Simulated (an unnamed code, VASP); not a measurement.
## Al2O3 (amorphous Al2O3): VASP beside the unnamed code

One calculation is typed for both programs; each brings its own data sets. How far apart do they land? The cell is taken from a series of runs on this material, whose earlier steps may have relaxed, scaled, displaced or heated it; both programs get it as it stands.

Method: plane waves, with VASP 6.6.1 beside it; RPBE, in the unnamed code.

### 1. Starting point

The cell holds 155 atoms: 62 Al and 93 O. Its edges and angles: a = 12.051 Å, b = 12.051 Å, c = 12.051 Å, α = 90.0°, β = 90.0°, γ = 90.0°. As first built, before any earlier steps moved the atoms or strained the cell (in the runner's words): 155 atoms (62 Al, 93 O) placed at random at 3 g/cm^3, melted at 5000 K for 10 ps at fixed volume with the Morse and Coulomb pair potential with partial charges (Pedone, Malavasi, Menziani, Cormack and Segre, J. Phys. Chem. B 110, 11780 (2006)). Quenched from 5000 K to 300 K at 20 K/ps and fixed volume, held 5 ps, then minimised at fixed cell.

### 2. VASP: single point, RPBE

A single point takes one fixed geometry, so differences don't come from the geometry; what else differs is listed under the comparison.

Lines of VASP's logs that name or quote its potential files are left out.

Contents of INCAR:

```
SYSTEM = Al2O3
PREC = Accurate
ENCUT = 520
EDIFF = 1E-06
NELM = 120
ISMEAR = 0
SIGMA = 0.01
LREAL = Auto
ALGO = Normal
GGA = RP
NBANDS = 480
LORBIT = 11
LWAVE = .FALSE.
LCHARG = .FALSE.
ISIF = 2
LASPH = .TRUE.
GGA_COMPAT = .FALSE.
EFERMI = MIDGAP
```

Contents of POSCAR:

```
Al2O3
1.0
   12.0510000000      0.0000000000      0.0000000000
    0.0000000000     12.0510000000      0.0000000000
    0.0000000000      0.0000000000     12.0510000000
Al O
62 93
Direct
    0.3476500000      0.7516400000      0.5797800000
    0.8201400000      0.8556500000      0.5271100000
    0.4479800000      0.1360000000      0.7148600000
    0.8085000000      0.3293500000      0.6335000000
    0.9732900000      0.6871600000      0.4038700000
    0.5418000000      0.5461000000      0.9240200000
    0.6647500000      0.3844700000      0.4734200000
    0.8487400000      0.9305200000      0.0528900000
    0.2007800000      0.1165200000      0.8168400000
    0.7764600000      0.8539000000      0.8105100000
    0.8075800000      0.2972500000      0.9132400000
    0.1661500000      0.5175900000      0.9417800000
    0.2756800000      0.5038400000      0.5597000000
    0.3188700000      0.8877400000      0.1650100000
    0.1575200000      0.3920000000      0.3781800000
    0.7626300000      0.8726100000      0.2982900000
    0.4089800000      0.7493800000      0.8211100000
    0.4210800000      0.3450000000      0.3486100000
    0.3710800000      0.6613200000      0.0560900000
    0.5882300000      0.8957100000      0.9201900000
    0.2632500000      0.3700600000      0.7715300000
    0.5438700000      0.9467000000      0.1680000000
    0.9752700000      0.7506000000      0.6730400000
    0.8504800000      0.0799700000      0.8471200000
    0.4102200000      0.6006900000      0.3450200000
    0.0519500000      0.1737900000      0.4378900000
    0.0134400000      0.4912500000      0.5788500000
    0.3921000000      0.0137200000      0.9345200000
    0.2229800000      0.8241300000      0.9333200000
    0.6619800000      0.6495700000      0.4424000000
[... 119 atom lines left out ...]
    0.5360700000      0.6769100000      0.3704100000
    0.2567400000      0.5708800000      0.0487300000
    0.5453500000      0.3147000000      0.4300200000
    0.3741600000      0.5288400000      0.4616100000
    0.5103000000      0.8474600000      0.5158500000
    0.5229700000      0.0128600000      0.6681800000
```

Contents of KPOINTS:

```
Automatic mesh
0
Gamma
1 1 1
0 0 0
```

The projector-augmented-wave data sets are Al and O (PBE family, release 64).

Run with:

```sh
$ export OMP_NUM_THREADS=4
$ mpirun -np 1 vasp_gam
```

Numbers of over 12 decimals in the logs are rounded to 6 here.

The log of the run:

```text
[banner, memory and clock lines left out]
running    1 mpi-ranks, on    1 nodes
[...]
Offloading initialized ...    1 GPUs detected
[...]
|                                                                             |
|               ----> ADVICE to this user running VASP <----                  |
|                                                                             |
|     You enforced a specific xc type in the INCAR file but a different       |
|     [... a line on the potential file left out ...]
|     I HOPE YOU KNOW WHAT YOU ARE DOING!                                     |
|                                                                             |

 LDA part: xc-table for (Slater+PW92), standard interpolation
 POSCAR, INCAR and KPOINTS ok, starting setup
[...]
entering main loop
       N       E                     dE             d eps       ncg     rms          rms(c)
DAV:   1     0.649419700872E+04    0.64942E+04   -0.43533E+05   968   0.153E+03
DAV:   2    -0.660058332812E+03   -0.71543E+04   -0.69101E+04  1192   0.364E+02
DAV:   3    -0.123686821247E+04   -0.57681E+03   -0.57281E+03  1128   0.108E+02
DAV:   4    -0.124757773881E+04   -0.10710E+02   -0.10668E+02  1144   0.163E+01
[...]
DAV:  16    -0.108069469493E+04   -0.27640E-05   -0.16612E-04  1088   0.347E-02    0.155E-02
DAV:  17    -0.108069469478E+04    0.15562E-06   -0.75368E-05  1144   0.179E-02    0.972E-03
DAV:  18    -0.108069469520E+04   -0.42366E-06   -0.84778E-06  1104   0.505E-03
   1 F= -.10806947E+04 E0= -.10806947E+04  d E =0.000000E+00
```

Parts of OUTCAR (step 2):

```text
  FREE ENERGIE OF THE ION-ELECTRON SYSTEM (eV)
  ---------------------------------------------------
  free  energy   TOTEN  =     -1080.6946952026 eV

  energy  without entropy=    -1080.6946952026  energy(sigma->0) =    -1080.69469520
```

The run ends at a pressure of 6.80 GPa, with forces up to 1.6 eV/Å.

### 3. The unnamed code: single point, RPBE

The unnamed code runs on its default PAW (the set named soft_2) files.

The same cell, functional and mesh now go to the unnamed code, which takes its cutoff from its data sets.

Contents of input.yaml:

```yaml
crystal:
  lattice:
    - [12.051, 0.0, 0.0]
    - [0.0, 12.051, 0.0]
    - [0.0, 0.0, 12.051]
  atoms:
    - { symbol: Al, position: [0.34765, 0.75164, 0.57978] }
    - { symbol: Al, position: [0.82014, 0.85565, 0.52711] }
    - { symbol: Al, position: [0.44798, 0.136, 0.71486] }
    - { symbol: Al, position: [0.8085, 0.32935, 0.6335] }
    - { symbol: Al, position: [0.97329, 0.68716, 0.40387] }
    - { symbol: Al, position: [0.5418, 0.5461, 0.92402] }
    - { symbol: Al, position: [0.66475, 0.38447, 0.47342] }
    - { symbol: Al, position: [0.84874, 0.93052, 0.05289] }
    - { symbol: Al, position: [0.20078, 0.11652, 0.81684] }
    - { symbol: Al, position: [0.77646, 0.8539, 0.81051] }
    - { symbol: Al, position: [0.80758, 0.29725, 0.91324] }
    - { symbol: Al, position: [0.16615, 0.51759, 0.94178] }
    - { symbol: Al, position: [0.27568, 0.50384, 0.5597] }
    - { symbol: Al, position: [0.31887, 0.88774, 0.16501] }
    - { symbol: Al, position: [0.15752, 0.392, 0.37818] }
    - { symbol: Al, position: [0.76263, 0.87261, 0.29829] }
    - { symbol: Al, position: [0.40898, 0.74938, 0.82111] }
    - { symbol: Al, position: [0.42108, 0.345, 0.34861] }
    - { symbol: Al, position: [0.37108, 0.66132, 0.05609] }
    - { symbol: Al, position: [0.58823, 0.89571, 0.92019] }
    - { symbol: Al, position: [0.26325, 0.37006, 0.77153] }
    - { symbol: Al, position: [0.54387, 0.9467, 0.168] }
    - { symbol: Al, position: [0.97527, 0.7506, 0.67304] }
    - { symbol: Al, position: [0.85048, 0.07997, 0.84712] }
    - { symbol: Al, position: [0.41022, 0.60069, 0.34502] }
    - { symbol: Al, position: [0.05195, 0.17379, 0.43789] }
    - { symbol: Al, position: [0.01344, 0.49125, 0.57885] }
    - { symbol: Al, position: [0.3921, 0.01372, 0.93452] }
    - { symbol: Al, position: [0.22298, 0.82413, 0.93332] }
    - { symbol: Al, position: [0.66198, 0.64957, 0.4424] }
[... 119 atom lines left out ...]
    - { symbol: O, position: [0.53607, 0.67691, 0.37041] }
    - { symbol: O, position: [0.25674, 0.57088, 0.04873] }
    - { symbol: O, position: [0.54535, 0.3147, 0.43002] }
    - { symbol: O, position: [0.37416, 0.52884, 0.46161] }
    - { symbol: O, position: [0.5103, 0.84746, 0.51585] }
    - { symbol: O, position: [0.52297, 0.01286, 0.66818] }
kpoints:
  mp_grid: { grid: [1, 1, 1] }
hamiltonian:
  xc: rpbe
scf:
  occupations: { method: fixed }
output:
  forces: true
```

Run with:

```sh
$ dft run input.yaml --threads 4 --pin off --max-ram 8192MiB --backend cpu --events-out ev --progress --plain --runs-dir out
```

The log of the run:

```text
Engine: dft, aarch64-unknown-linux-gnu
Pseudopotentials: kind: paw
Pseudopotential: Al, paw, valence charge 3, recommended cutoff 420 eV (normal), Al.paw
Pseudopotential: O, paw, valence charge 6, recommended cutoff 420 eV (normal), O.paw
Functional definition: RPBE
  parameter kappa = 0.804
  parameter beta = 0.066725
  exchange = rpbe_x(kappa = kappa, mu = beta*pi^2/3)
  correlation = pbe_c(beta = beta)
Crystal: 155 atoms, lattice volume = 1750.126 Å³
Basis set: ecut = 420 eV, 34265 PW (Γ), exchange–correlation on 162×162×162 points (8 copies of the dense FFT grid, shifted against one another)
Bands: 527, of which v1, the nominal top of the filled ones, is band 372 counted from 1 (371 counted from 0)
Symmetry: 1 space group operations
Space group: P1 (ITA 1), of the structure as read, at distance tolerance 1.2e-4 Å
k-points: 1
Non-local potential: Al, projectors of the file, l = 0: 2, l = 1: 2, l = 2: 1
Non-local potential: O, projectors of the file, l = 0: 2, l = 1: 2, l = 2: 1
PAW form: soft (Blöchl's): semilocal exchange-correlation on the pseudo side does not see the compensation charge
PAW frozen core: Al, regenerated for the run's functional, and the local potential with it (the file was generated under x = pbe(κ = 0.804, μ = 0.219515), c = pbe(β = 0.066725))
PAW frozen core: O, regenerated for the run's functional, and the local potential with it (the file was generated under x = pbe(κ = 0.804, μ = 0.219515), c = pbe(β = 0.066725))
PAW one-centre angular grid: Al, 110 points (default); XC on 64 Gauss nodes
PAW one-centre angular grid: O, 110 points (default); XC on 64 Gauss nodes
Initial density: superposition of atomic densities (neutral atoms: chi_scale 0, normalization atom), corrected by the library's trained network
Initial wavefunctions: pseudopotential atomic-orbital guess
Functional: x = rpbe, c = pbe(β = 0.066725)
SCF iter   1: F=—  HF=-86643.601534 eV  |F-HF|=—  |Δ(HF+E_count)|=         —  Δρ=4.80e-3  dr2=5.00e-1  ethr=1.77e-3  ⟨swp⟩=5.0  Hψ=1688  notcnv=0  defer=151
preconditioner: auto → Resta (q_TF=auto, 2.366 Å⁻¹)  ε∞=3.3  [insulator: Δε(μ)=3.415 eV  Ē_g=15.856 eV  n_scr=388 (ndim 8)  ℏωp=24.2 eV  f_vac=0.046  ε∞_Penn≈3.3]
SCF iter   2: F=—  HF=-86643.511581 eV  |F-HF|=—  |Δ(HF+E_count)|=   9.00e-2  Δρ=2.40e-3  dr2=6.67e-2  ethr=6.73e-5  ⟨swp⟩=2.0  Hψ=762  notcnv=0  defer=153
SCF iter   3: F=—  HF=-86643.514850 eV  |F-HF|=—  |Δ(HF+E_count)|=   3.27e-3  Δρ=9.81e-4  dr2=2.08e-2  ethr=8.96e-6  ⟨swp⟩=4.0  Hψ=679  notcnv=0  defer=114
automatic band count: iteration 3 solves 488 bands in place of 527: the levels show a gap, and the empty bands left out lie too high to hold charge; the band table lists the bands solved (type scf.n_extra_bands for more)
SCF iter   4: F=—  HF=-86643.517647 eV  |F-HF|=—  |Δ(HF+E_count)|=   2.80e-3  Δρ=2.75e-4  dr2=1.26e-3  ethr=2.80e-6  ⟨swp⟩=3.0  Hψ=675  notcnv=0  defer=114
SCF iter   5: F=—  HF=-86643.518288 eV  |F-HF|=—  |Δ(HF+E_count)|=   6.40e-4  Δρ=1.64e-4  dr2=4.07e-4  ethr=1.69e-7  ⟨swp⟩=2.0  Hψ=749  notcnv=0  defer=114
SCF iter   6: F=—  HF=-86643.518511 eV  |F-HF|=—  |Δ(HF+E_count)|=   2.24e-4  Δρ=3.11e-5  dr2=2.03e-5  ethr=5.48e-8  ⟨swp⟩=2.0  Hψ=679  notcnv=0  defer=114
SCF iter   7: F=—  HF=-86643.523708 eV  |F-HF|=—  |Δ(HF+E_count)|=   5.20e-3  Δρ=2.73e-5  dr2=9.58e-6  ethr=2.73e-9  ⟨swp⟩=2.0  Hψ=860  notcnv=0  defer=110
SCF iter   8: F=—  HF=-86643.523709 eV  |F-HF|=—  |Δ(HF+E_count)|=   1.72e-6  Δρ=9.08e-6  dr2=1.05e-6  ethr=1.29e-9  ⟨swp⟩=2.0  Hψ=712  notcnv=0  defer=110
SCF iter   9: F=—  HF=-86643.523710 eV  |F-HF|=—  |Δ(HF+E_count)|=   9.68e-7  Δρ=3.22e-6  dr2=1.38e-7  ethr=1.42e-10  ⟨swp⟩=2.0  Hψ=729  notcnv=0  defer=110
SCF iter  10: F=-86643.523710 eV  HF=-86643.523710 eV  |F-HF|=9.84e-9  |Δ(HF+E_count)|=   3.24e-8  Δρ=1.65e-6  dr2=3.50e-8  ethr=1.34e-11  ⟨swp⟩=4.0  Hψ=1453  notcnv=0
SCF 1 converged in 10 iterations: F = -86643.523710 eV  dr2 = 3.50e-8
  greatest PAW one-centre occupation: 0.867 electrons in one spin orbital (limit 2), on the O atom at site 62 (counted from 0), in its partial waves of l = 0
SCF converged after 10 iterations
Free energy (F): -86643.523710 eV
Harris-Foulkes:  -86643.523710 eV  (|F-HF|=9.84e-9)
Internal energy: -86643.523710 eV  (E = F + TS)
E sigma→0 (E₀):  -86643.523710 eV
Fermi energy:    5.394654 eV
--- Per-component energies (eV) ---
  E_band       = -1291.397739
  E_kinetic    = 18218.483657
  E_local      = -41638.083450  (includes V_loc(G=0)·N_el)
  E_nonlocal   = 4968.679580
  E_hartree    = 15720.427276
  E_xc         = -9489.416522
  E_vxc        = -10719.447339  (∫ρ·V_xc dr)
  E_paw        = -44046.709690  (= ΣΔE_a)
  E_vpaw       = -3562.113510  (= ΣTr[D̂ρ^β])
  E_aug_tail   = 0.232663  (compensation charges beyond the density's cutoff)
  E_ewald      = -30374.123201
  E_core_change = -3.014023  (= ΣΔE_core)
  E_smearing   = -0.000000  (= −TS)
  E_closure    = 0.000000  (closes the sum)
  Σ components = -86643.523710   (vs F -86643.523710, Δ=0.00e0)
--- Forces (eV/Å), atoms counted from 1 ---
  atom   1  Al    -0.30920695     0.27087771     0.00963440
  atom   2  Al     0.76413659     0.00280502     0.19700807
  atom   3  Al     0.01755749     0.18231003    -0.16272362
  atom   4  Al    -0.35511246     0.13307636     0.12168307
  atom   5  Al     0.11006092     0.23766463    -0.23277642
  atom   6  Al     0.52396957    -0.20206057     0.45793113
  atom   7  Al     0.09017986     0.03188742     0.01759157
  atom   8  Al    -0.44790018     0.61995234    -0.38424885
  atom   9  Al    -0.19161247     0.04611965    -0.12025850
  atom  10  Al    -0.15704305     0.28810253     0.03709339
  atom  11  Al    -0.02828697    -0.03798768    -0.02527281
  atom  12  Al    -0.13657706    -0.46004713    -0.11841474
  atom  13  Al    -0.01534991     0.06753842    -0.14780402
  atom  14  Al    -0.47644091     0.29368113     0.04771017
  atom  15  Al     0.53857867     0.05583473     0.01252270
  atom  16  Al     0.85629788    -0.39876637    -0.30614659
  atom  17  Al    -0.03482294     0.31395583     0.43335446
  atom  18  Al     0.33123350    -0.20994008     0.01286872
  atom  19  Al     0.13717219    -0.12867831    -0.30814807
  atom  20  Al     0.32384078    -0.14210570    -0.16086767
  atom  21  Al    -0.23052815    -0.06959153     0.29524810
  atom  22  Al    -0.51900937    -0.36542090     0.15011478
  atom  23  Al    -0.45632939     0.48293981    -0.26484250
  atom  24  Al     0.21943538    -0.08559418    -0.09372725
[...]
atom 148  O      0.19809944    -0.30184215     0.49376669
  atom 149  O     -0.23307751    -0.25085868    -0.33683027
  atom 150  O      0.06267449     0.28529697    -0.42997844
  atom 151  O      0.00842273    -0.61102013     0.17408785
  atom 152  O     -0.58325441    -0.54903101     0.00510674
  atom 153  O      0.67696512    -0.70891976     0.17999007
  atom 154  O     -0.33849381     0.03139173     1.03472478
  atom 155  O     -0.47437681    -0.30432639     0.44110054
  max |Σ_I F_I| component: 3.07e-4 eV/Å
```

The job ended after 29 s (4 threads of Arm Neoverse V1, shared host; peak memory 2.3 GiB).

### 4. Comparison

Known differences besides the potentials themselves: fixed occupations in the unnamed code, narrow Gaussian smearing in VASP; the cutoff is 420 eV in the unnamed code and 520 eV in VASP (PREC = Accurate, projectors in real space); the unnamed code makes its cores anew for this functional, VASP keeps those of its PBE data sets. Total energies have different zeros and are not compared.

Both answers:

| quantity | unnamed code | VASP | difference |
| --- | --- | --- | --- |
| gap on the k mesh (eV) | 3.290 | 3.288 | +0.003 |

Forces on 10 of the 155 atoms, those with the largest forces and the largest differences (eV/Å; atoms numbered as in POSCAR):

| atom | unnamed code x, y, z | VASP x, y, z |
| --- | --- | --- |
| Al39 | -0.030, 0.279, 0.790 | -0.027, 0.267, 0.760 |
| Al62 | 0.958, -0.468, -0.374 | 0.938, -0.442, -0.366 |
| O79 | 0.817, -1.110, 0.832 | 0.813, -1.098, 0.820 |
| O106 | -0.859, -1.360, 0.173 | -0.855, -1.356, 0.160 |
| O108 | 0.956, 0.254, -0.316 | 0.939, 0.249, -0.292 |
| O119 | 1.308, 0.143, -0.643 | 1.299, 0.141, -0.635 |
| O123 | 0.688, 0.786, 0.894 | 0.689, 0.771, 0.881 |
| O129 | -0.241, -0.896, -1.065 | -0.251, -0.897, -1.067 |
| O141 | 1.542, -0.337, 0.261 | 1.553, -0.328, 0.250 |
| O144 | -0.231, -1.175, -0.676 | -0.225, -1.189, -0.664 |

The forces differ by 9.4 meV/Å r.m.s., which is 2.2 % of the r.m.s. force of 0.437 eV/Å (both taken over all components). A gap on the mesh is an upper bound, since the band edges may lie between its points.

### 5. Outcome

| Property | Result |
| --- | --- |
| r.m.s. force difference (single point, RPBE) | 2.2 % of the r.m.s. force |

The r.m.s. force difference is 2.2 % of the r.m.s. force (single point, RPBE), within the 3 % picked in this series as the mark of a large difference. Such differences can come from data sets, numerical settings and the points named under the comparisons, not from the functional's error against experiment.

[Lines on the potential files, build, host, timing and source positions are cut from VASP's logs without a mark.]

[Logs are printed without paths, hosts, clocks, repeated set-up lines and the standing remarks that a program may print on its own settings, such as how far it seeks lower states.]

[Hosts, paths, dates, database ids (printed as entryN), source tags and the programs' standing remarks are cut or masked in the printed files.]

[VASP runs that did not converge can be left out without a line of their own.]
